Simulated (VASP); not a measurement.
# BiRu (P6_3/mmc) in VASP: single point with PBE

Aim: the single point of BiRu with PBE.

Program: VASP 6.6.1. These are calculated values, not measurements. Logs are shortened: lines on timing, memory, paths and dates and some standing lists are left out, and cuts for length are marked.

### 1 The cell of the first run

Symmetry: P6_3/mmc, No. 194, hexagonal system. Conventional cell: a = 4.361 Å, b = 4.361 Å, c = 5.280 Å, α = 90.00°, β = 90.00°, γ = 120.00°. Bi (site symmetry -6m2) has 6 Ru at 2.84 Å and 6 Bi at 3.65 Å within 3.7 Å. Within 3.5 Å of Ru (site symmetry -3m) lie 2 Ru at 2.64 Å and 6 Bi at 2.84 Å.

### 2 Single point, PBE

File INCAR:

```
PREC = Accurate
ENCUT = 520
EDIFF = 1E-7
ISMEAR = -1
SIGMA = 0.05
LREAL = F
LASPH = T
NELM = 80
ALGO = Normal
ISIF = 2
LWAVE = F
LCHARG = T
GGA = PE
LELF = T
LVHAR = T
NBANDS = 37
```

File KPOINTS:

```
Automatic mesh
0
Gamma
  6 6 4
```

File POSCAR:

```
BiRu
1.0
    4.3611717963      0.0000000000      0.0000000000
   -2.1805858982      3.7768855659      0.0000000000
    0.0000000000      0.0000000000      5.2795542163
Bi Ru
2 2
Direct
    0.6666666667      0.3333333333      0.7500000000
    0.3333333333      0.6666666667      0.2500000000
    0.0000000000      0.0000000000      0.5000000000
    0.0000000000      0.0000000000      0.0000000000
```

Potentials or basis: VASP PAW PBE potentials, release 64 (Bi_d, Ru_pv).

Launch:

```bash
$ cat potpaw_PBE.64/Bi_d/POTCAR potpaw_PBE.64/Ru_pv/POTCAR > POTCAR
$ mpirun -np 1 vasp_std > vasp.out
```

OUTCAR:

```text
PREC = Accurate
   ENCUT = 520
   EDIFF = 1E-7
   ISMEAR = -1
   LREAL = F
   LASPH = T
   NELM = 80
   ISIF = 2
   GGA = PE

 ion  position               nearest neighbor table
   1  0.667  0.333  0.750-   3 2.84   4 2.84   3 2.84   4 2.84   3 2.84   4 2.84   2 3.65   2 3.65
                             2 3.65   2 3.65   2 3.65   2 3.65
   2  0.333  0.667  0.250-   3 2.84   4 2.84   3 2.84   4 2.84   3 2.84   4 2.84   1 3.65   1 3.65
                             1 3.65   1 3.65   1 3.65   1 3.65
   3  0.000  0.000  0.500-   4 2.64   4 2.64   1 2.84   2 2.84   1 2.84   2 2.84   1 2.84   2 2.84

   4  0.000  0.000  0.000-   3 2.64   3 2.64   1 2.84   2 2.84   1 2.84   2 2.84   1 2.84   2 2.84

  LATTYP: Found a hexagonal cell.
 ALAT       =     4.3611717963
 C/A-ratio  =     1.2105815737

  Lattice vectors:

 A1 = (   4.3611717963,   0.0000000000,   0.0000000000)
 A2 = (  -2.1805858982,   3.7768855659,   0.0000000000)
 A3 = (   0.0000000000,   0.0000000000,   5.2795542163)

Analysis of symmetry for initial positions (statically):
=====================================================================
 Subroutine PRICEL returns:
 Original cell was already a primitive cell.

 Routine SETGRP: Setting up the symmetry group for a
 hexagonal supercell.

 Subroutine GETGRP returns: Found 24 space group operations
 (whereof 12 operations were pure point group operations)
 out of a pool of 24 trial point group operations.

The static configuration has the point symmetry D_3d.
 The point group associated with its full space group is D_6h.

Analysis of symmetry for dynamics (positions and initial velocities):
=====================================================================
 Subroutine PRICEL returns:
 Original cell was already a primitive cell.

 Routine SETGRP: Setting up the symmetry group for a
 hexagonal supercell.

 Subroutine GETGRP returns: Found 24 space group operations
 (whereof 12 operations were pure point group operations)
 out of a pool of 24 trial point group operations.

The dynamic configuration has the point symmetry D_3d.
 The point group associated with its full space group is D_6h.

 Subroutine INISYM returns: Found 24 space group operations
 (whereof 12 operations are pure point group operations),
 and found     1 'primitive' translations

----------------------------------------------------------------------------------------

[... 85 lines left out ...]
   ICHARG =      2    charge: 1-file 2-atom 10-const
   ISPIN  =      1    spin polarized calculation?
   LNONCOLLINEAR =      F non collinear calculations
   LSORBIT =      F    spin-orbit coupling
   LASPH  =      T    aspherical Exc in radial PAW
   ENCUT  =  520.0 eV  38.22 Ry    6.18 a.u.   8.11  8.11  9.82*2*pi/ulx,y,z
   NELM   =     80;   NELMIN=  2; NELMDL= -5     # of ELM steps
   EDIFF  = 0.1E-06   stopping-criterion for ELM
   LREAL  =      F    real-space projection
   EDIFFG = 0.1E-05   stopping-criterion for IOM
   NSW    =      0    number of steps for IOM
   IBRION =     -1    ionic relax: 0-MD 1-quasi-New 2-CG
   NFREE  =      0    steps in history (QN), initial steepest desc. (CG)
   ISIF   =      2    stress and relaxation
   ISYM   =      2    0-nonsym 1-usesym 2-fastsym
   POTIM  = 0.5000    time-step for ionic-motion
   TEBEG  =    0.0;   TEEND  =   0.0 temperature during run
   PSTRESS=    0.0 pullay stress
   NELECT =      58.0000    total number of electrons
   NUPDOWN=      -1.0000    fix difference up-down
   EMIN   =  10.00;   EMAX   =-10.00  energy-range for DOS
   EFERMI =   0.00;   METHOD = LEGACY
   ISMEAR =    -1;   SIGMA  =   0.05  broadening in eV -4-tet -1-fermi 0-gaus
   EFERMI_NEDOS =   21; number of points for ismear=-14 and -15
   IALGO  =     38    algorithm
   IMIX   =      4    mixing-type and parameters
     AMIX     =   0.40;   BMIX     =  1.00
     AMIX_MAG =   1.60;   BMIX_MAG =  1.00
  volume/ion in A,a.u.               =      21.74       146.71
  Fermi-wavevector in a.u.,A,eV,Ry     =   1.430340  2.702951 27.835801  2.045874
  Thomas-Fermi vector in A             =   2.550196
   LORBIT       =      0    0 simple, 1 ext, 2 COOP (PROOUT), +10 PAW based schemes
   GGA     = PE    functional components
[... 5 lines left out ...]
 non-spin polarized calculation
  energy-cutoff  :      520.00
  volume of cell :       86.96
 maximum number of plane-waves:      2360
   NGX = 17   NGY = 17   NGZ = 19

 number of electron      57.9999988 magnetization

 Free energy of the ion-electron system (eV)
  ---------------------------------------------------
  ext. energy  EPLUGINS =         0.00000000
  ---------------------------------------------------
  free energy    TOTEN  =       -24.83168637 eV

  energy without entropy =      -24.80785165  energy(sigma->0) =      -24.81976901

 E-fermi :   9.5033     XC(G=0): -11.5630

 val. band max:        9.4716252868   @ k =   0.5000  -0.0000   0.0000
 cond. band min:       9.5819864825   @ k =   0.3333   0.3333   0.2500
 fundamental gap:      0.1103611957
 Fermi energy:         9.5032764621

 k-point     1 :       0.0000    0.0000    0.0000
  band No.  band energies     occupation
      1     -33.2955      2.00000
      2     -32.8043      2.00000
      3     -32.8043      2.00000
      4     -32.7303      2.00000
      5     -32.7303      2.00000
      6     -32.6398      2.00000
[... 829 lines left out ...]
     36      16.6531      0.00000
     37      16.9570      0.00000

------------------------ aborting loop because EDIFF is reached ----------------------------------------

  FORCE on cell =-STRESS in cart. coord.  units (eV):
  Direction    XX          YY          ZZ          XY          YZ          ZX
  --------------------------------------------------------------------------------------
  -------------------------------------------------------------------------------------
  Total        0.0328104      0.0328104      0.0017433     -0.0000000      0.0000000     -0.0000000
  in kB        0.6044880      0.6044880      0.0321173     -0.0000000      0.0000000     -0.0000000
  external PRESSURE =       0.4136977 kB  Pullay stress =       0.0000000 kB

 VOLUME and BASIS-vectors are now :
 -----------------------------------------------------------------------------
  energy-cutoff  :      520.00
  volume of cell :       86.96
      direct lattice vectors                 reciprocal lattice vectors
     4.361171796  0.000000000  0.000000000     0.229296172  0.132384207  0.000000000
    -2.180585898  3.776885566  0.000000000     0.000000000  0.264768414  0.000000000
     0.000000000  0.000000000  5.279554216     0.000000000  0.000000000  0.189409931

 POSITION                                       TOTAL-FORCE (eV/Angst)
 -----------------------------------------------------------------------------------
      2.18059      1.25896      3.95967        -0.000000      0.000000      0.000000
     -0.00000      2.51792      1.31989         0.000000      0.000000      0.000000
      0.00000      0.00000      2.63978        -0.000000      0.000000      0.000000
      0.00000      0.00000      0.00000        -0.000000      0.000000      0.000000
 -----------------------------------------------------------------------------------
    total drift:                                0.000000     -0.000000      0.000000

  FREE ENERGIE OF THE ION-ELECTRON SYSTEM (eV)
  ---------------------------------------------------
  free  energy   TOTEN  =       -24.8316863749 eV

  energy  without entropy=      -24.8078516540  energy(sigma->0) =      -24.81976901
```

stdout:

```text
POSCAR found type information on POSCAR BiRu
 POSCAR found :  2 types and       4 ions
 scaLAPACK will be used
 LDA part: xc-table for (Slater+PW92), standard interpolation
 POSCAR, INCAR and KPOINTS ok, starting setup
 FFT: planning ... GRIDC
 FFT: planning ... GRID_SOFT
 FFT: planning ... GRID
 WAVECAR not read
 entering main loop
```

It took 1.7 min on 1 thread of AMD EPYC 7R43 (Zen 3), shared host; peak memory 0.17 GiB.

Results:

* Free energy: -24.8317 eV
* Pressure: 0.0 GPa
* Band gap on the k mesh: zero (band 29 reaches 10.58 eV, above the bottom of band 30 at 8.34 eV)

Levels at points of the mesh, in eV from the Fermi level:
```
           k point  band 27  band 28  band 29  band 30  band 31  band 32
(0.00, 0.00, 0.00)     0.22     0.22     0.73     0.73     2.71     2.91
(0.50, 0.00, 0.00)    -1.77    -0.98    -0.41    -0.03     0.12     0.25
(0.00, 0.00, 0.50)    -1.68    -1.68    -0.37    -0.37     3.27     3.27
(0.50, 0.00, 0.50)    -1.31    -1.31    -1.16    -1.16     1.50     1.50
```

Caveat: spin-orbit coupling is left out, which moves the levels of the heavy elements.
